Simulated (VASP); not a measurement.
# YbPd (Pm-3m) in VASP: single point with PBEsol

Aim: the single point of YbPd with PBEsol.

All numbers are computed with VASP 6.6.1; they aren't measurements. Logs are shortened: lines on timing, memory, paths and dates and some standing lists are left out, and cuts for length are marked.

### 1 The cell of the first run

Symmetry: Pm-3m, No. 221, cubic system. Conventional cell: a = 3.447 Å, b = 3.447 Å, c = 3.447 Å, α = 90.00°, β = 90.00°, γ = 90.00°. Within 3.9 Å of Yb (site symmetry m-3m) lie 8 Pd at 2.99 Å and 6 Yb at 3.45 Å. Pd (site symmetry m-3m) has 8 Yb at 2.99 Å and 6 Pd at 3.45 Å within 3.9 Å.

### 2 Single point, PBEsol

The input, INCAR:

```
PREC     = Accurate       # precision mode
ENCUT    = 600            # plane-wave cutoff, eV
EDIFF    = 1E-6           # SCF threshold, eV
ISMEAR   = -1             # smearing method
SIGMA    = 0.1            # smearing width, eV
LREAL    = False          # projectors in reciprocal space
LASPH    = True           # aspherical terms in the spheres
NELM     = 200            # most SCF steps
ALGO     = Normal         # electronic algorithm
ISIF     = 2              # what is computed and relaxed
LWAVE    = False          # write WAVECAR
LCHARG   = False          # write CHGCAR
GGA      = PS             # functional
NBANDS   = 24             # bands
GGA_COMPAT= False        
LMAXMIX  = 6              # l up to which the mixer works
```

The input, KPOINTS:

```
Automatic mesh
0
Gamma
  10 10 10
```

The input, POSCAR:

```
YbPd
1.0
    3.4470000000      0.0000000000      0.0000000000
    0.0000000000      3.4470000000      0.0000000000
    0.0000000000      0.0000000000      3.4470000000
Yb Pd
1 1
Direct
    0.5000000000      0.5000000000      0.5000000000
    0.0000000000      0.0000000000      0.0000000000
```

Potentials or basis: VASP PAW PBE potentials, release 64 (Yb, Pd).

Run with:

```bash
$ cat potpaw_PBE.64/Yb/POTCAR potpaw_PBE.64/Pd/POTCAR > POTCAR
$ mpirun -np 1 vasp_std > vasp.out
```

OUTCAR:

```text
PREC = Accurate
   ENCUT = 600
   EDIFF = 1E-6
   ISMEAR = -1
   LREAL = False
   LASPH = True
   NELM = 200
   ISIF = 2
   GGA = PS

 ion  position               nearest neighbor table
   1  0.500  0.500  0.500-   2 2.99   2 2.99   2 2.99   2 2.99   2 2.99   2 2.99   2 2.99   2 2.99

   2  0.000  0.000  0.000-   1 2.99   1 2.99   1 2.99   1 2.99   1 2.99   1 2.99   1 2.99   1 2.99

  LATTYP: Found a simple cubic cell.
 ALAT       =     3.4470000000

  Lattice vectors:

 A1 = (   3.4470000000,   0.0000000000,   0.0000000000)
 A2 = (   0.0000000000,   3.4470000000,   0.0000000000)
 A3 = (   0.0000000000,   0.0000000000,   3.4470000000)

Analysis of symmetry for initial positions (statically):
=====================================================================
 Subroutine PRICEL returns:
 Original cell was already a primitive cell.

 Routine SETGRP: Setting up the symmetry group for a
 simple cubic supercell.

 Subroutine GETGRP returns: Found 48 space group operations
 (whereof 48 operations were pure point group operations)
 out of a pool of 48 trial point group operations.

The static configuration has the point symmetry O_h .

Analysis of symmetry for dynamics (positions and initial velocities):
=====================================================================
 Subroutine PRICEL returns:
 Original cell was already a primitive cell.

 Routine SETGRP: Setting up the symmetry group for a
 simple cubic supercell.

 Subroutine GETGRP returns: Found 48 space group operations
 (whereof 48 operations were pure point group operations)
 out of a pool of 48 trial point group operations.

The dynamic configuration has the point symmetry O_h .

 Subroutine INISYM returns: Found 48 space group operations
 (whereof 48 operations are pure point group operations),
 and found     1 'primitive' translations

----------------------------------------------------------------------------------------

                                     Primitive cell

  volume of cell :      40.9566

  direct lattice vectors                    reciprocal lattice vectors
     3.447000000  0.000000000  0.000000000     0.290107340  0.000000000  0.000000000
     0.000000000  3.447000000  0.000000000     0.000000000  0.290107340  0.000000000
     0.000000000  0.000000000  3.447000000     0.000000000  0.000000000  0.290107340

  length of vectors
     3.447000000  3.447000000  3.447000000     0.290107340  0.290107340  0.290107340

[... 76 lines left out ...]
   LSORBIT =      F    spin-orbit coupling
   LASPH  =      T    aspherical Exc in radial PAW
   ENCUT  =  600.0 eV  44.10 Ry    6.64 a.u.   6.88  6.88  6.88*2*pi/ulx,y,z
   NELM   =    200;   NELMIN=  2; NELMDL= -5     # of ELM steps
   EDIFF  = 0.1E-05   stopping-criterion for ELM
   LREAL  =      F    real-space projection
   EDIFFG = 0.1E-04   stopping-criterion for IOM
   NSW    =      0    number of steps for IOM
   IBRION =     -1    ionic relax: 0-MD 1-quasi-New 2-CG
   NFREE  =      0    steps in history (QN), initial steepest desc. (CG)
   ISIF   =      2    stress and relaxation
   ISYM   =      2    0-nonsym 1-usesym 2-fastsym
   POTIM  = 0.5000    time-step for ionic-motion
   TEBEG  =    0.0;   TEEND  =   0.0 temperature during run
   PSTRESS=    0.0 pullay stress
   NELECT =      34.0000    total number of electrons
   NUPDOWN=      -1.0000    fix difference up-down
   EMIN   =  10.00;   EMAX   =-10.00  energy-range for DOS
   EFERMI =   0.00;   METHOD = LEGACY
   ISMEAR =    -1;   SIGMA  =   0.10  broadening in eV -4-tet -1-fermi 0-gaus
   EFERMI_NEDOS =   21; number of points for ismear=-14 and -15
   IALGO  =     38    algorithm
   IMIX   =      4    mixing-type and parameters
     AMIX     =   0.40;   BMIX     =  1.00
     AMIX_MAG =   1.60;   BMIX_MAG =  1.00
  volume/ion in A,a.u.               =      20.48       138.19
  Fermi-wavevector in a.u.,A,eV,Ry     =   1.538603  2.907538 32.209053  2.367299
  Thomas-Fermi vector in A             =   2.644948
   LORBIT       =      0    0 simple, 1 ext, 2 COOP (PROOUT), +10 PAW based schemes
   GGA     = PS    functional components
   LHFCALC =     F    Hartree Fock is set to
   AEXX    =    0.0000 exact exchange contribution
   IVDW    =     0    specifies the selected vdW correction
   LEPSILON=     F    determine dielectric tensor
   LRPA    =     F    only Hartree local field effects (RPA)
 non-spin polarized calculation
  energy-cutoff  :      600.00
  volume of cell :       40.96
 maximum number of plane-waves:      1406
 NGX is ok and might be reduce to    28
   NGX = 13   NGY = 13   NGZ = 13

 number of electron      33.9999988 magnetization

 Free energy of the ion-electron system (eV)
  ---------------------------------------------------
  ext. energy  EPLUGINS =         0.00000000
  ---------------------------------------------------
  free energy    TOTEN  =       -11.44981827 eV

  energy without entropy =      -11.30625041  energy(sigma->0) =      -11.37803434

 E-fermi :   5.0616     XC(G=0): -11.9304

 val. band max:        4.9932176481   @ k =   0.5000   0.4000   0.4000
 cond. band min:       5.0753741392   @ k =   0.5000   0.3000   0.0000
 fundamental gap:      0.0821564911
 Fermi energy:         5.0615528143

 k-point     1 :       0.0000    0.0000    0.0000
  band No.  band energies     occupation
      1     -46.3505      2.00000
      2     -18.4776      2.00000
      3     -18.4776      2.00000
      4     -18.4776      2.00000
      5      -1.2971      2.00000
      6       1.0310      2.00000
[... 637 lines left out ...]
     23      12.7309      0.00000
     24      16.0969      0.00000

 [... further k-points ...]

------------------------ aborting loop because EDIFF is reached ----------------------------------------

  FORCE on cell =-STRESS in cart. coord.  units (eV):
  Direction    XX          YY          ZZ          XY          YZ          ZX
  --------------------------------------------------------------------------------------
  -------------------------------------------------------------------------------------
  Total       -0.5876827     -0.5876827     -0.5876827     -0.0000000     -0.0000000      0.0000000
  in kB      -22.9895064    -22.9895064    -22.9895064     -0.0000000     -0.0000000      0.0000000
  external PRESSURE =     -22.9895064 kB  Pullay stress =       0.0000000 kB

 VOLUME and BASIS-vectors are now :
 -----------------------------------------------------------------------------
  energy-cutoff  :      600.00
  volume of cell :       40.96
      direct lattice vectors                 reciprocal lattice vectors
     3.447000000  0.000000000  0.000000000     0.290107340  0.000000000  0.000000000
     0.000000000  3.447000000  0.000000000     0.000000000  0.290107340  0.000000000
     0.000000000  0.000000000  3.447000000     0.000000000  0.000000000  0.290107340

 POSITION                                       TOTAL-FORCE (eV/Angst)
 -----------------------------------------------------------------------------------
      1.72350      1.72350      1.72350         0.000000      0.000000      0.000000
      0.00000      0.00000      0.00000         0.000000      0.000000      0.000000
 -----------------------------------------------------------------------------------
    total drift:                                0.000000      0.000000      0.000000

  FREE ENERGIE OF THE ION-ELECTRON SYSTEM (eV)
  ---------------------------------------------------
  free  energy   TOTEN  =       -11.4498182679 eV

  energy  without entropy=      -11.3062504092  energy(sigma->0) =      -11.37803434
```

stdout:

```text
POSCAR found type information on POSCAR YbPd
 POSCAR found :  2 types and       2 ions
 scaLAPACK will be used
 -----------------------------------------------------------------------------
|                                                                             |
|                                                                             |
|     You enforced a specific xc type in the INCAR file but a different       |
|     I HOPE YOU KNOW WHAT YOU ARE DOING!                                     |
|                                                                             |
 -----------------------------------------------------------------------------

 LDA part: xc-table for (Slater+PW92), standard interpolation
 POSCAR, INCAR and KPOINTS ok, starting setup
 FFT: planning ... GRIDC
 FFT: planning ... GRID_SOFT
 FFT: planning ... GRID
 WAVECAR not read
 entering main loop
```

Wall time 2.3 min (1 thread of Intel Xeon (Emerald Rapids), shared host); peak memory 0.23 GiB.

What came out:

```yaml
Free_energy: -11.4498 eV
Pressure: -2.3 GPa
Band_gap_on_the_k_mesh: zero (bands 17 and 18 overlap by 0.25 eV)
```

Caveat: the PAW data sets were made with another functional, which shifts forces and pressure a little; spin-orbit coupling is left out, which moves the levels of the heavy elements. Spin polarisation is off, so any magnetic state and its effect on volume and gap are missing.

The gap in the log of VASP goes by the Fermi energy; the results here count the filled bands.